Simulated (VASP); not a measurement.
# BaZn (P4/mmm) in VASP: a series of runs, part 2 of 2

VASP 6.6.1. The steps go on from the part before.

## 3. Single point, PBEsol (strain -0.0150 x Voigt [1, 0, 0, 0, 0, 0])

INCAR

```
SYSTEM = BaZn
PREC     = Accurate       ! precision mode
ENCUT    = 520            ! plane-wave cutoff, eV
EDIFF    = 1E-6           ! SCF threshold, eV
ISMEAR   = 0              ! smearing method
SIGMA    = 0.15           ! smearing width, eV
LREAL    = .FALSE.        ! projectors in reciprocal space
LASPH    = .TRUE.         ! aspherical terms in the spheres
NELM     = 80             ! most SCF steps
ALGO     = Fast           ! electronic algorithm
ISIF     = 2              ! what is computed and relaxed
LWAVE    = .FALSE.        ! write WAVECAR
LCHARG   = .FALSE.        ! write CHGCAR
GGA      = PS             ! functional
NBANDS   = 18             ! bands
```

KPOINTS

```
Automatic mesh
0
G
  12 12 12
  0 0 0
```

POSCAR

```
BaZn
1.0
    4.0173356399      0.0000000000      0.0000000000
    0.0000000000      4.0785133400      0.0000000000
    0.0000000000      0.0000000000      4.0785133400
Ba Zn
1 1
Direct
    0.0000000000      0.0000000000      0.0000000000
    0.5000000000      0.5000000000      0.5000000000
```

Potentials or basis: VASP PAW PBE potentials, release 64 (Ba_sv, Zn).

Started as:

```console
> cat potpaw_PBE.64/Ba_sv/POTCAR potpaw_PBE.64/Zn/POTCAR > POTCAR
> mpirun -np 1 vasp_std > vasp.out
```

OUTCAR:

```text
SYSTEM = BaZn
   PREC = Accurate
   ENCUT = 520
   EDIFF = 1E-6
   ISMEAR = 0
   LREAL = .FALSE.
   LASPH = .TRUE.
   NELM = 80
   ISIF = 2
   GGA = PS

 ion  position               nearest neighbor table
   1  0.000  0.000  0.000-   2 3.51   2 3.51   2 3.51   2 3.51   2 3.51   2 3.51   2 3.51   2 3.51

   2  0.500  0.500  0.500-   1 3.51   1 3.51   1 3.51   1 3.51   1 3.51   1 3.51   1 3.51   1 3.51

  LATTYP: Found a simple tetragonal cell.
 ALAT       =     4.0785133400
 C/A-ratio  =     0.9850000000

  Lattice vectors:

[... 694 lines left out ...]

  FORCE on cell =-STRESS in cart. coord.  units (eV):
  Direction    XX          YY          ZZ          XY          YZ          ZX
  --------------------------------------------------------------------------------------
  -------------------------------------------------------------------------------------
  Total       -0.2294100     -0.3701287     -0.3701287      0.0000000      0.0000000     -0.0000000
  in kB       -5.5002325     -8.8740412     -8.8740412      0.0000000      0.0000000     -0.0000000
  external PRESSURE =      -7.7494383 kB  Pullay stress =       0.0000000 kB

 VOLUME and BASIS-vectors are now :
 -----------------------------------------------------------------------------
  energy-cutoff  :      520.00
  volume of cell :       66.83
      direct lattice vectors                 reciprocal lattice vectors
     4.017335640  0.000000000  0.000000000     0.248921198  0.000000000  0.000000000
     0.000000000  4.078513340  0.000000000     0.000000000  0.245187380  0.000000000
     0.000000000  0.000000000  4.078513340     0.000000000  0.000000000  0.245187380

 POSITION                                       TOTAL-FORCE (eV/Angst)
 -----------------------------------------------------------------------------------
      0.00000      0.00000      0.00000         0.000000      0.000000      0.000000
      2.00867      2.03926      2.03926         0.000000      0.000000      0.000000
 -----------------------------------------------------------------------------------
    total drift:                                0.000000      0.000000      0.000000

  FREE ENERGIE OF THE ION-ELECTRON SYSTEM (eV)
  ---------------------------------------------------
  free  energy   TOTEN  =        -3.9696745376 eV

  energy  without entropy=       -3.9516433544  energy(sigma->0) =       -3.96065895
```

OSZICAR:

```text
N       E                     dE             d eps       ncg     rms          rms(c)
DAV:   1     0.135289327202E+03    0.13529E+03   -0.10316E+04  7056   0.128E+03
DAV:   2     0.537792406442E+01   -0.12991E+03   -0.12503E+03  7960   0.265E+02
DAV:   3    -0.395541952395E+01   -0.93333E+01   -0.92524E+01  8540   0.741E+01
DAV:   4    -0.413950387947E+01   -0.18408E+00   -0.18362E+00  9908   0.883E+00
DAV:   5    -0.414177568430E+01   -0.22718E-02   -0.22705E-02  8920   0.845E-01    0.354E+00
RMM:   6    -0.398358905487E+01    0.15819E+00   -0.92683E-01  8119   0.804E+00    0.201E+00
RMM:   7    -0.397290285352E+01    0.10686E-01   -0.57953E-02  8850   0.262E+00    0.103E+00
RMM:   8    -0.396948843112E+01    0.34144E-02   -0.13863E-02  8893   0.776E-01    0.710E-02
RMM:   9    -0.396963191058E+01   -0.14348E-03   -0.17019E-03  9764   0.355E-01    0.590E-02
RMM:  10    -0.396965770809E+01   -0.25798E-04   -0.57338E-04 10158   0.183E-01    0.190E-02
RMM:  11    -0.396967020458E+01   -0.12496E-04   -0.13494E-04 10566   0.877E-02    0.641E-03
RMM:  12    -0.396967290808E+01   -0.27035E-05   -0.38771E-05 10544   0.328E-02    0.184E-03
RMM:  13    -0.396967421542E+01   -0.13073E-05   -0.10683E-05  9334   0.152E-02    0.124E-03
RMM:  14    -0.396967453761E+01   -0.32219E-06   -0.35196E-06  7488   0.812E-03
   1 F= -.39696745E+01 E0= -.39606589E+01  d E =-.180312E-01
```

stdout:

```text
POSCAR found type information on POSCAR BaZn
 POSCAR found :  2 types and       2 ions
 scaLAPACK will be used
 -----------------------------------------------------------------------------
|                                                                             |
|                                                                             |
|     You enforced a specific xc type in the INCAR file but a different       |
|     I HOPE YOU KNOW WHAT YOU ARE DOING!                                     |
|                                                                             |
 -----------------------------------------------------------------------------

 LDA part: xc-table for (Slater+PW92), standard interpolation
 POSCAR, INCAR and KPOINTS ok, starting setup
 FFT: planning ... GRIDC
 FFT: planning ... GRID_SOFT
 FFT: planning ... GRID
 WAVECAR not read
 entering main loop
WARNING in EDDRMM: call to ZHEGV failed, returncode =   8  4     17
WARNING in EDDRMM: call to ZHEGV failed, returncode =   6  3     13
WARNING in EDDRMM: call to ZHEGV failed, returncode =   8  4     17
WARNING in EDDRMM: call to ZHEGV failed, returncode =   8  4     15
WARNING in EDDRMM: call to ZHEGV failed, returncode =   6  3     13
WARNING in EDDRMM: call to ZHEGV failed, returncode =   6  3     13
WARNING in EDDRMM: call to ZHEGV failed, returncode =   6  3     14
WARNING in EDDRMM: call to ZHEGV failed, returncode =   6  3     16
WARNING in EDDRMM: call to ZHEGV failed, returncode =   6  3     11
```

Wall time 3.4 min (1 thread of Oxide Virtual Turin-like, shared host); peak memory 0.33 GiB.

Results:

```yaml
Free_energy: -3.9697 eV
Pressure: -0.8 GPa
Band_gap_on_the_k_mesh: zero (bands 11 and 12 overlap by 2.06 eV)
```

Levels at points of the mesh, in eV from the Fermi level:
```tsv
k point	band 8	band 9	band 10	band 11	band 12	band 13	band 14	band 15
(0.00, 0.00, 0.00)	-6.92	-6.92	-5.37	0.50	0.51	3.84	3.84	4.05
(0.50, 0.00, 0.00)	-6.92	-6.89	-3.21	-1.89	1.14	1.61	1.61	5.26
(0.00, 0.50, 0.00)	-6.91	-6.90	-3.27	-1.92	1.08	1.60	1.80	5.33
(0.50, 0.50, 0.00)	-6.96	-6.86	-3.74	0.79	0.85	0.99	3.17	3.26
(0.00, 0.50, 0.50)	-6.95	-6.86	-3.80	0.80	0.80	0.92	3.36	3.36
(0.50, 0.50, 0.50)	-6.86	-6.86	-1.82	-1.26	-1.26	-1.23	5.91	5.91
```

Caveat: the cell differs from its parent crystal (strain -0.0150 x Voigt [1, 0, 0, 0, 0, 0]); the PAW data sets were made with another functional, which shifts forces and pressure a little; spin-orbit coupling is left out, which moves the levels of the heavy elements.

## 4. Single point, PBEsol (strain -0.0100 x Voigt [1, 0, 0, 0, 0, 0])

INCAR

```
SYSTEM = BaZn
ALGO = Fast ; EDIFF = 1E-6
ENCUT = 520 ; GGA = PS
ISIF = 2 ; ISMEAR = 0
LASPH = .True. ; LCHARG = .False.
LREAL = .False. ; LWAVE = .False.
NBANDS = 18 ; NELM = 60
PREC = Accurate ; SIGMA = 0.15
```

KPOINTS

```
k-points
0
Gamma
  12 12 12
  0 0 0
```

Edit POSCAR of step 3 so:

```diff
@@ -2,3 +2,3 @@
 1.0
-    4.0173356399      0.0000000000      0.0000000000
+    4.0377282066      0.0000000000      0.0000000000
     0.0000000000      4.0785133400      0.0000000000
```

Started as:

```console
> cat potpaw_PBE.64/Ba_sv/POTCAR potpaw_PBE.64/Zn/POTCAR > POTCAR
> mpirun -np 1 vasp_std > vasp.out
```

Run time: 3.4 min. Hardware: 1 thread of Oxide Virtual Turin-like, shared host; peak memory 0.33 GiB.

Results (log left out):

```yaml
Free_energy: -3.9683 eV
Pressure: -0.9 GPa
Band_gap_on_the_k_mesh: zero (bands 11 and 12 overlap by 2.04 eV)
```

Stress tensor (GPa, compression positive):
```
-0.73  0.00  0.00
 0.00 -0.95  0.00
 0.00  0.00 -0.95
```

Levels at points of the mesh, in eV from the Fermi level:
| k point | band 7 | band 8 | band 9 | band 10 | band 11 | band 12 | band 13 | band 14 | band 15 | band 16 |
| --- | --- | --- | --- | --- | --- | --- | --- | --- | --- | --- |
| (0.00, 0.00, 0.00) | -6.92 | -6.92 | -6.92 | -5.36 | 0.51 | 0.51 | 3.85 | 3.85 | 3.98 | 4.97 |
| (0.50, 0.00, 0.00) | -6.92 | -6.91 | -6.89 | -3.23 | -1.89 | 1.13 | 1.62 | 1.62 | 5.25 | 5.95 |
| (0.00, 0.50, 0.00) | -6.91 | -6.91 | -6.90 | -3.27 | -1.91 | 1.09 | 1.62 | 1.75 | 5.30 | 5.99 |
| (0.50, 0.50, 0.00) | -6.95 | -6.95 | -6.86 | -3.74 | 0.79 | 0.83 | 0.98 | 3.19 | 3.25 | 4.94 |
| (0.00, 0.50, 0.50) | -6.95 | -6.95 | -6.86 | -3.78 | 0.80 | 0.80 | 0.93 | 3.31 | 3.31 | 5.06 |
| (0.50, 0.50, 0.50) | -6.92 | -6.86 | -6.86 | -1.82 | -1.25 | -1.25 | -1.23 | 5.89 | 5.89 | 5.96 |

Caveat: the cell differs from its parent crystal (strain -0.0100 x Voigt [1, 0, 0, 0, 0, 0]); the PAW data sets were made with another functional, which shifts forces and pressure a little; spin-orbit coupling is left out, which moves the levels of the heavy elements.

## 5. Single point, PBEsol (strain +0.0050 x Voigt [1, 0, 0, 0, 0, 0])

INCAR

```
SYSTEM = BaZn
ALGO = Fast
EDIFF = 1E-7
ENCUT = 520
GGA = PS
ISIF = 2
ISMEAR = 0
LASPH = .True.
LCHARG = .False.
LREAL = .False.
LWAVE = .False.
NBANDS = 18
NELM = 80
PREC = Accurate
SIGMA = 0.15
```

KPOINTS is that of step 4.

Edit POSCAR of step 4 so:

```diff
@@ -2,3 +2,3 @@
 1.0
-    4.0377282066      0.0000000000      0.0000000000
+    4.0989059067      0.0000000000      0.0000000000
     0.0000000000      4.0785133400      0.0000000000
```

Started as:

```console
> cat potpaw_PBE.64/Ba_sv/POTCAR potpaw_PBE.64/Zn/POTCAR > POTCAR
> mpirun -np 1 vasp_std > vasp.out
```

It took 4.8 min on 1 thread of Oxide Virtual Turin-like, shared host; peak memory 0.33 GiB.

Results (log left out):

```yaml
Free_energy: -3.9620 eV
Pressure: -1.2 GPa
Band_gap_on_the_k_mesh: zero (bands 11 and 12 overlap by 1.99 eV)
```

Stress tensor (GPa, compression positive):
```
-1.26  0.00  0.00
 0.00 -1.15  0.00
 0.00  0.00 -1.15
```

Levels at points of the mesh, in eV from the Fermi level:
```tsv
k point	band 8	band 9	band 10	band 11	band 12	band 13	band 14	band 15
(0.00, 0.00, 0.00)	-6.91	-6.91	-5.32	0.52	0.52	3.80	3.87	3.87
(0.50, 0.00, 0.00)	-6.90	-6.89	-3.28	-1.89	1.09	1.68	1.68	5.23
(0.00, 0.50, 0.00)	-6.90	-6.89	-3.26	-1.89	1.11	1.62	1.68	5.21
(0.50, 0.50, 0.00)	-6.94	-6.85	-3.73	0.77	0.79	0.94	3.22	3.25
(0.00, 0.50, 0.50)	-6.94	-6.85	-3.71	0.78	0.78	0.97	3.19	3.19
(0.50, 0.50, 0.50)	-6.85	-6.85	-1.84	-1.21	-1.20	-1.20	5.79	5.82
```

Caveat: the cell differs from its parent crystal (strain +0.0050 x Voigt [1, 0, 0, 0, 0, 0]); the PAW data sets were made with another functional, which shifts forces and pressure a little; spin-orbit coupling is left out, which moves the levels of the heavy elements.

## 6. Overview

```csv
cell,further INCAR settings,gap on the mesh (eV),pressure (GPa)
"a = 3.997, b = 4.079, c = 4.079 Å, 2 atoms",ALGO = Fast; EDIFF = 1e-06; NBANDS = 18,none,-0.7
"a = 4.017, b = 4.079, c = 4.079 Å, 2 atoms",ALGO = Fast; EDIFF = 1e-06; NBANDS = 18,none,-0.8
"a = 4.038, b = 4.079, c = 4.079 Å, 2 atoms",ALGO = Fast; EDIFF = 1e-06; NBANDS = 18,none,-0.9
"a = 4.099, b = 4.079, c = 4.079 Å, 2 atoms",ALGO = Fast; EDIFF = 1e-07; NBANDS = 18,none,-1.2
```

Alike in all rows: task single point; level PBEsol; potentials or basis VASP PAW PBE potentials, release 64 (Ba_sv, Zn); no spin polarisation; k mesh 12 × 12 × 12; cutoff (eV) 520; smearing gaussian 0.15 eV.

Caveats: the PAW data sets were made with another functional, which shifts forces and pressure a little; spin-orbit coupling is left out, which moves the levels of the heavy elements.

Absolute energies hang on the potentials; compare differences alone.
